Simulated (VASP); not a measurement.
## WS2 (Tungstenite) with PBEsol: from relaxation to properties

How well does PBEsol reproduce what experiment finds for WS2 (Tungstenite)? The cell is relaxed first, and properties follow on it. The steps: relaxing cell and atoms (PBEsol), density, ELF and potential (PBEsol), bands along the symmetry lines (PBEsol), density of states (PBEsol), vibrations at Γ (PBEsol), dielectric tensor and Born charges (PBEsol), optical spectrum (PBEsol), core-level energies (PBEsol), bands along the symmetry lines (PBEsol + SOC) and ionic relaxation at fixed cell (PBEsol), changed input. The start is a cell from a database of measured crystal structures.

Program: VASP 6.6.1. Level of theory: PBEsol; plane waves and PAW (W, S), in the first sound run; inputs show where later runs differ. Results are calculated unless marked as measured.

**What experiment says.**

For WS2, 2H (bulk), “Extraordinary room-temperature photoluminescence in WS2 monolayers” (2012, arxiv:1208.1325) quotes earlier work: lattice constant a 3.1532 Å [literature value]; lattice constant c 12.323 Å [literature value]; Raman mode (A1g (out-of-plane)) 421 cm⁻¹ at 300 K [bulk reference value quoted for comparison, source not stated].

The database entry behind the starting cell differs from later determinations by our own check (an axis about 1.4 % long against later determinations), so it need not match the best structure at ambient conditions.

### 1. Set-up

Before any relaxation, the start is as follows. Symmetry: P6_3/mmc, No. 194, hexagonal system. Conventional cell: a = 3.180 Å, b = 3.180 Å, c = 12.500 Å, α = 90.00°, β = 90.00°, γ = 120.00°. W has 6 S at 2.41 Å nearest. Nearest to S lie 3 W at 2.41 Å. Farther neighbours and most contacts between anions are not listed.

Coordinates:

```cif
data_structure
_symmetry_space_group_name_H-M 'P 1'
_symmetry_Int_Tables_number 1
_cell_length_a 3.1800
_cell_length_b 3.1800
_cell_length_c 12.5000
_cell_angle_alpha 90.000
_cell_angle_beta 90.000
_cell_angle_gamma 120.000
_cell_volume 109.47
loop_
_atom_site_label
_atom_site_type_symbol
_atom_site_fract_x
_atom_site_fract_y
_atom_site_fract_z
_atom_site_occupancy
W1 W 0.33333 0.66667 0.25000 1
W2 W 0.66667 0.33333 0.75000 1
S3 S 0.33333 0.66667 0.62500 1
S4 S 0.66667 0.33333 0.12500 1
S5 S 0.33333 0.66667 0.87500 1
S6 S 0.66667 0.33333 0.37500 1
```

### 2. Relaxing cell and atoms (PBEsol)

Properties are meant for the cell that this level of theory prefers, so cell and atoms are relaxed first (ISIF = 3) until forces and stress are small; EDIFFG sets the threshold. PBEsol restores the gradient expansion of exchange and is tuned for the cells of solids.

The input, INCAR:

```
SYSTEM = WS2
PREC = Accurate
ENCUT = 400
EDIFF = 1E-06
NELM = 100
ISMEAR = 0
SIGMA = 0.05
LREAL = .FALSE.
ALGO = Normal
GGA = PS
NBANDS = 24
LASPH = .TRUE.
LORBIT = 11
LWAVE = .FALSE.
LCHARG = .FALSE.
KPAR = 4
IBRION = 2
NSW = 60
ISIF = 3
EDIFFG = -0.01
```

The input, POSCAR:

```
WS2
1.0
    3.1800000000      0.0000000000      0.0000000000
   -1.5900000000      2.7539607840      0.0000000000
    0.0000000000      0.0000000000     12.5000000000
W S
2 4
Direct
    0.3333333333      0.6666666667      0.2500000000
    0.6666666667      0.3333333333      0.7500000000
    0.3333333333      0.6666666667      0.6250000000
    0.6666666667      0.3333333333      0.1250000000
    0.3333333333      0.6666666667      0.8750000000
    0.6666666667      0.3333333333      0.3750000000
```

The input, KPOINTS:

```
Automatic mesh
0
Gamma
7 7 2
0 0 0
```

The projector-augmented-wave data sets are W and S (PBE family, release 64).

Command:

```
$ mpirun -np 4 vasp_std
```

The log of the run:

```text
[banner, memory and clock lines left out]
running    4 mpi-ranks, on    1 nodes
 distrk:  each k-point on    1 cores,    4 groups
 distr:  one band on    1 cores,    1 groups

 POSCAR found type information on POSCAR W S
 POSCAR found :  2 types and       6 ions
|                                                                             |
|               ----> ADVICE to this user running VASP <----                  |
|                                                                             |
|     You enforced a specific xc type in the INCAR file but a different       |
|     [... a line on the potential file left out ...]
|     I HOPE YOU KNOW WHAT YOU ARE DOING!                                     |
|                                                                             |

 LDA part: xc-table for (Slater+PW92), standard interpolation
 POSCAR, INCAR and KPOINTS ok, starting setup
 FFT: planning ... GRIDC
 FFT: planning ... GRID_SOFT
 FFT: planning ... GRID
 WAVECAR not read
 entering main loop
       N       E                     dE             d eps       ncg     rms          rms(c)
DAV:   1     0.156943051239E+03    0.15694E+03   -0.13997E+04   768   0.108E+03
DAV:   2    -0.412781741427E+02   -0.19822E+03   -0.19012E+03  1072   0.251E+02
DAV:   3    -0.531150661255E+02   -0.11837E+02   -0.11749E+02  1040   0.623E+01
DAV:   4    -0.533843325081E+02   -0.26927E+00   -0.26881E+00  1040   0.104E+01
DAV:   5    -0.533902434459E+02   -0.59109E-02   -0.59076E-02  1064   0.133E+00    0.401E+01
DAV:   6    -0.510682276337E+02    0.23220E+01   -0.10388E+01  1128   0.158E+01    0.179E+01
DAV:   7    -0.507747236793E+02    0.29350E+00   -0.32969E+00  1040   0.103E+01    0.894E+00
DAV:   8    -0.506446553233E+02    0.13007E+00   -0.44320E-01  1080   0.423E+00    0.133E+00
DAV:   9    -0.506393078273E+02    0.53475E-02   -0.64248E-02  1048   0.138E+00    0.543E-01
DAV:  10    -0.506378845330E+02    0.14233E-02   -0.13400E-02  1072   0.662E-01    0.371E-01
DAV:  11    -0.506378479078E+02    0.36625E-04   -0.17641E-03  1064   0.245E-01    0.137E-01
DAV:  12    -0.506378238531E+02    0.24055E-04   -0.37420E-04  1056   0.126E-01    0.555E-02
DAV:  13    -0.506378256184E+02   -0.17653E-05   -0.42782E-05  1112   0.332E-02    0.108E-02
DAV:  14    -0.506378256300E+02   -0.11607E-07   -0.16906E-06   760   0.786E-03
   1 F= -.50637826E+02 E0= -.50637826E+02  d E =-.506378E+02
 curvature:   0.00 expect dE= 0.000E+00 dE for cont linesearch  0.000E+00
 trial: gam= 0.00000 g(F)=  0.648E-02 g(S)=  0.127E+00 ort = 0.000E+00 (trialstep = 0.100E+01)
 search vector abs. value=  0.134E+00
 bond charge predicted
       N       E                     dE             d eps       ncg     rms          rms(c)
DAV:   1    -0.508010554264E+02   -0.16323E+00   -0.80534E+00   784   0.162E+01    0.611E+00
DAV:   2    -0.506375007278E+02    0.16355E+00   -0.41307E-01   952   0.400E+00    0.417E+00
DAV:   3    -0.505867354524E+02    0.50765E-01   -0.11503E-01   888   0.170E+00    0.133E+00
DAV:   4    -0.505810753736E+02    0.56601E-02   -0.16234E-02   952   0.646E-01    0.546E-01
DAV:   5    -0.505813027701E+02   -0.22740E-03   -0.11716E-03   952   0.184E-01    0.314E-01
DAV:   6    -0.505811091722E+02    0.19360E-03   -0.95918E-04  1008   0.178E-01    0.487E-02
DAV:   7    -0.505810940129E+02    0.15159E-04   -0.97378E-05  1064   0.569E-02    0.384E-02
DAV:   8    -0.505810946242E+02   -0.61123E-06   -0.58986E-06   920   0.149E-02
   2 F= -.50581095E+02 E0= -.50581095E+02  d E =0.567310E-01
[... from here on, the cycles between the ionic steps are left out ...]
   3 F= -.50662460E+02 E0= -.50662460E+02  d E =-.246339E-01
   4 F= -.50668245E+02 E0= -.50668245E+02  d E =-.578573E-02
   5 F= -.50668845E+02 E0= -.50668845E+02  d E =-.638529E-02
   6 F= -.50668915E+02 E0= -.50668915E+02  d E =-.705552E-04
   7 F= -.50669010E+02 E0= -.50669010E+02  d E =-.165631E-03
   8 F= -.50669025E+02 E0= -.50669025E+02  d E =-.142279E-04
   9 F= -.50669068E+02 E0= -.50669068E+02  d E =-.571985E-04
  10 F= -.50669148E+02 E0= -.50669148E+02  d E =-.137628E-03
  11 F= -.50669286E+02 E0= -.50669286E+02  d E =-.275331E-03
  12 F= -.50669472E+02 E0= -.50669472E+02  d E =-.461315E-03
  13 F= -.50669499E+02 E0= -.50669499E+02  d E =-.488850E-03
  14 F= -.50669539E+02 E0= -.50669539E+02  d E =-.528415E-03
  15 F= -.50669511E+02 E0= -.50669511E+02  d E =-.500377E-03
  16 F= -.50669533E+02 E0= -.50669533E+02  d E =-.522793E-03
  17 F= -.50669542E+02 E0= -.50669542E+02  d E =-.531784E-03
  18 F= -.50669619E+02 E0= -.50669619E+02  d E =-.769652E-04
  19 F= -.50669690E+02 E0= -.50669690E+02  d E =-.147289E-03
  20 F= -.50669687E+02 E0= -.50669687E+02  d E =-.144529E-03
 curvature:  -3.01 expect dE=-0.220E-03 dE for cont linesearch -0.234E-06
 trial: gam= 0.51614 g(F)=  0.147E-04 g(S)=  0.583E-04 ort =-0.112E-04 (trialstep = 0.467E+00)
 search vector abs. value=  0.491E-03
 bond charge predicted
       N       E                     dE             d eps       ncg     rms          rms(c)
DAV:   1    -0.506697814777E+02   -0.94198E-04   -0.69759E-03   776   0.400E-01    0.104E-01
DAV:   2    -0.506697076277E+02    0.73850E-04   -0.33205E-04   784   0.114E-01    0.504E-02
DAV:   3    -0.506696862961E+02    0.21332E-04   -0.28659E-05   952   0.262E-02    0.268E-02
DAV:   4    -0.506696778300E+02    0.84661E-05   -0.22563E-05   816   0.212E-02    0.773E-03
DAV:   5    -0.506696769516E+02    0.87838E-06   -0.87929E-07   480   0.639E-03
  21 F= -.50669677E+02 E0= -.50669677E+02  d E =0.981722E-05
 trial-energy change:    0.000010  1 .order   -0.000004   -0.000031    0.000024
 step:   0.2659(harm=  0.2659)  dis= 0.00044  next Energy=   -50.669696 (dE=-0.894E-05)
 reached required accuracy - stopping structural energy minimisation
```

Run time: 54 s. Hardware: 4 MPI ranks of Intel Xeon 6975P-C (Granite Rapids), shared host; peak memory 0.95 GiB; 3.6 min of CPU time.

Lines that name or quote the potential files are left out of all logs, and their timing lines are given in words.

OUTCAR, selected parts (step 2):

```text
ion  position               nearest neighbor table
   1  0.333  0.667  0.250-   4 2.41   6 2.41   4 2.41   6 2.41   4 2.41   6 2.41
   2  0.667  0.333  0.750-   3 2.41   5 2.41   3 2.41   5 2.41   3 2.41   5 2.41
   3  0.333  0.667  0.625-   2 2.41   2 2.41   2 2.41
   4  0.667  0.333  0.125-   1 2.41   1 2.41   1 2.41
   5  0.333  0.667  0.875-   2 2.41   2 2.41   2 2.41
   6  0.667  0.333  0.375-   1 2.41   1 2.41   1 2.41

  LATTYP: Found a hexagonal cell.
 ALAT       =     3.1800000000
 C/A-ratio  =     3.9308176101

 Subroutine GETGRP returns: Found 24 space group operations
 (whereof 12 operations were pure point group operations)

The static configuration has the point symmetry D_3d.
 The point group associated with its full space group is D_6h.

 Found     16 irreducible k-points:

   k-points           NKPTS =     16   k-points in BZ     NKDIM =     16   number of bands    NBANDS=     24

   dimension x,y,z NGX =    24 NGY =   24 NGZ =   84
   dimension x,y,z NGXF=    48 NGYF=   48 NGZF=  168

   ENCUT  =  400.0 eV  29.40 Ry    5.42 a.u.   5.19  5.19 20.38*2*pi/ulx,y,z

   NELECT =      36.0000    total number of electrons

 k-points in reciprocal lattice and weights: Automatic mesh
   0.00000000  0.00000000  0.00000000       0.010
   0.14285714  0.00000000  0.00000000       0.061
   0.28571429  0.00000000  0.00000000       0.061
   0.42857143  0.00000000  0.00000000       0.061
   0.14285714  0.14285714  0.00000000       0.061
   0.28571429  0.14285714  0.00000000       0.122
   0.42857143  0.14285714  0.00000000       0.061
   0.28571429  0.28571429  0.00000000       0.061
   0.00000000  0.00000000  0.50000000       0.010
[...]
0.42857143  0.14285714  0.50000000       0.061
   0.28571429  0.28571429  0.50000000       0.061

 average (electrostatic) potential at core
       1 -39.8406       2 -39.8406       3 -86.0058       4 -86.0058       5 -86.0058
       6 -86.0058

 E-fermi :   6.1989

 k-point     1 :       0.0000    0.0000    0.0000
  band No.  band energies     occupation
    ...
     14       3.8868      2.00000
     15       3.8868      2.00000
     16       4.3297      2.00000
     17       4.8060      2.00000
     18       5.9382      2.00000
     19       8.4234      0.00000
     20       8.4234      0.00000
     21       8.4320      0.00000
     22       8.4320      0.00000
     23       8.5293      0.00000
    ...

 k-point     2 :       0.1429    0.0000    0.0000
  band No.  band energies     occupation
    ...
     14       3.3974      2.00000
     15       3.8220      2.00000
     16       4.5938      2.00000
     17       4.8013      2.00000
     18       5.3869      2.00000
     19       7.7885      0.00000
     20       8.2284      0.00000
     21       8.2315      0.00000
     22       8.2998      0.00000
     23       8.3956      0.00000
    ...

 k-point     3 :       0.2857    0.0000    0.0000
  band No.  band energies     occupation
    ...
     14       3.6395      2.00000
     15       3.7029      2.00000
     16       3.9495      2.00000
     17       4.1985      2.00000
     18       4.3646      2.00000
     19       7.4815      0.00000
     20       7.9688      0.00000
     21       8.1160      0.00000
     22       8.3461      0.00000
     23       8.6598      0.00000
    ...

  Total       -0.0478082     -0.0478082     -0.0007691     -0.0000000     -0.0000000      0.0000000
  in kB       -0.7066433     -0.7066433     -0.0113673     -0.0000000     -0.0000000      0.0000000
  external PRESSURE =      -0.4748846 kB  Pullay stress =       0.0000000 kB

  energy-cutoff  :      400.00
  volume of cell :      108.40
      direct lattice vectors                 reciprocal lattice vectors
     3.143228551  0.000000000  0.000000000     0.318144221  0.183680652  0.000000000
    -1.571614275  2.722115775 -0.000000000    -0.000000000  0.367361304  0.000000000
    -0.000000000 -0.000000000 12.668644109    -0.000000000  0.000000000  0.078935046

 POSITION                                       TOTAL-FORCE (eV/Angst)
 -----------------------------------------------------------------------------------
     -0.00000      1.81474      3.16716         0.000000      0.000000      0.000000
      1.57161      0.90737      9.50148         0.000000      0.000000      0.000000
     -0.00000      1.81474      7.93393        -0.000000      0.000000     -0.000040
      1.57161      0.90737      1.59960         0.000000     -0.000000     -0.000040
     -0.00000      1.81474     11.06904        -0.000000      0.000000      0.000040
      1.57161      0.90737      4.73472        -0.000000     -0.000000      0.000040
 -----------------------------------------------------------------------------------
    total drift:                               -0.000000      0.000000     -0.000000

  FREE ENERGIE OF THE ION-ELECTRON SYSTEM (eV)
  ---------------------------------------------------
  free  energy   TOTEN  =       -50.6696769516 eV

  energy  without entropy=      -50.6696769516  energy(sigma->0) =      -50.66967695

 reached required accuracy - stopping structural energy minimisation

 total charge
# of ion       s       p       d       tot
------------------------------------------
    1        0.570   0.731   4.324   5.625
    2        0.570   0.731   4.324   5.625
    3        1.354   2.345   0.000   3.699
    4        1.354   2.345   0.000   3.699
    5        1.354   2.345   0.000   3.699
    6        1.354   2.345   0.000   3.699
--------------------------------------------------
tot          6.556  10.841   8.649  26.045

[... 3 further parts left out ...]
```

CONTCAR:

```
WS2
   1.00000000000000
     3.1432285506299946    0.0000000000000001    0.0000000000000000
    -1.5716142753149973    2.7221157747127980   -0.0000000000000000
    -0.0000000000000000   -0.0000000000000000   12.6686441094609847
  W               S
     2     4
Direct
     0.3333333332999970    0.6666666667000030    0.2500000000000000
     0.6666666667000030    0.3333333332999970    0.7500000000000000
     0.3333333332999970    0.6666666667000030    0.6262648156251938
     0.6666666667000030    0.3333333332999970    0.1262648156251937
     0.3333333332999970    0.6666666667000030    0.8737351843748062
     0.6666666667000030    0.3333333332999970    0.3737351843748062
```

The gap is read on the k-mesh alone, so it is an upper bound where the band edges lie off the mesh. The bonds form layers, held to each other by dispersion, which PBEsol lacks, so the spacing between them is unreliable. The PAW data sets were made with PBE, which is usual practice but a small mismatch for other functionals. The data set W keeps the semicore shell frozen, which is cheaper and a little less accurate. The run keeps the 24 symmetry operations of its start, so it cannot find a distortion of lower symmetry.

The steps of the relaxation:

| step | energy less that of the first step (eV) | largest force (eV/Å) | pressure (GPa) | volume (Å³) |
| --- | --- | --- | --- | --- |
| 1 | 0.0000 | 0.1833 | -3.14 | 109.47 |
| 2 | 0.0567 | 0.8369 | 7.15 | 103.90 |
| 3 | -0.0246 | 0.1608 | 0.22 | 107.44 |
| 4 | -0.0304 | 0.0754 | -0.06 | 107.14 |
| 5 | -0.0310 | 0.0197 | 0.01 | 107.21 |
| 6 | -0.0311 | 0.0132 | 0.07 | 107.22 |
| 7 | -0.0312 | 0.0083 | 0.25 | 107.25 |
| 8 | -0.0312 | 0.0082 | 0.27 | 107.26 |
| 9 | -0.0312 | 0.0066 | 0.24 | 107.29 |
| 10 | -0.0313 | 0.0038 | 0.22 | 107.35 |
| 11 | -0.0315 | 0.0012 | 0.19 | 107.48 |
| 12 | -0.0316 | 0.0119 | 0.11 | 107.73 |
| 13 | -0.0317 | 0.0342 | -0.07 | 108.24 |
| 14 | -0.0317 | 0.0278 | -0.03 | 108.07 |
| 15 | -0.0317 | 0.0176 | 0.05 | 107.83 |
| 16 | -0.0317 | 0.0203 | 0.04 | 107.91 |
| 17 | -0.0317 | 0.0238 | 0.01 | 107.99 |
| 18 | -0.0318 | 0.0149 | 0.03 | 108.07 |
| 19 | -0.0319 | 0.0068 | 0.07 | 108.26 |
| 20 | -0.0319 | 0.0087 | 0.07 | 108.28 |
| 21 | -0.0319 | 0.0000 | -0.05 | 108.40 |

| conventional cell, symmetrised | before | after | change |
| --- | --- | --- | --- |
| a (Å) | 3.180 | 3.143 | -1.2 % |
| b (Å) | 3.180 | 3.143 | -1.2 % |
| c (Å) | 12.500 | 12.669 | +1.3 % |
| volume (Å³/atom) | 18.24 | 18.07 | -1.0 % |

The atoms that moved most (Å, as changes of fractional coordinates times the final cell):

| atom | dx | dy | dz | length |
| --- | --- | --- | --- | --- |
| S3 | 0.000 | 0.000 | 0.016 | 0.016 |
| S5 | 0.000 | 0.000 | -0.016 | 0.016 |
| S4 | 0.000 | 0.000 | 0.016 | 0.016 |
| S6 | 0.000 | 0.000 | -0.016 | 0.016 |

Final coordinates:

```cif
data_structure
_symmetry_space_group_name_H-M 'P 1'
_symmetry_Int_Tables_number 1
_cell_length_a 3.1432
_cell_length_b 3.1432
_cell_length_c 12.6686
_cell_angle_alpha 90.000
_cell_angle_beta 90.000
_cell_angle_gamma 120.000
_cell_volume 108.40
loop_
_atom_site_label
_atom_site_type_symbol
_atom_site_fract_x
_atom_site_fract_y
_atom_site_fract_z
_atom_site_occupancy
W1 W 0.33333 0.66667 0.25000 1
W2 W 0.66667 0.33333 0.75000 1
S3 S 0.33333 0.66667 0.62626 1
S4 S 0.66667 0.33333 0.12626 1
S5 S 0.33333 0.66667 0.87374 1
S6 S 0.66667 0.33333 0.37374 1
```

This step gave:

```
electrons                       : 36
bands                           : 24
irreducible k points            : 16
symmetry operations             : 24
free energy (TOTEN)             : -50.6697 eV
Fermi energy                    : 6.199 eV
pressure                        : -0.04749 GPa
metallic                        : no
valence top at k                : 0, 0, 0
conduction bottom at k          : 0.1429, 0.1429, 0
least direct gap at k           : 0.1429, 0, 0
SCF cycles over all ionic steps : 129
gap on the k-mesh               : 1.212 eV
least direct gap on the k-mesh  : 2.402 eV
```

It ends with forces under 0.001 eV/Å and a pressure of -0.05 GPa. The volume lies -1.0 % from that of the database's start, which holds the thermal and zero-point expansion of its experiment.

[end of part 1 of 8]

[Lines on the potential files, build, host, timing and source positions are cut from VASP's logs without a mark.]

[Logs are printed without paths, hosts, clocks, repeated set-up lines and the standing remarks that a program may print on its own settings, such as how far it seeks lower states.]

[Hosts, paths, dates, database ids (printed as entryN), source tags and the programs' standing remarks are cut or masked in the printed files.]

[A measured line is paired with the nearest computed mode of its activity, which favours agreement.]

[In band tables of VASP the shares of atoms and orbitals are scaled to a sum of 1 inside the atoms' spheres.]
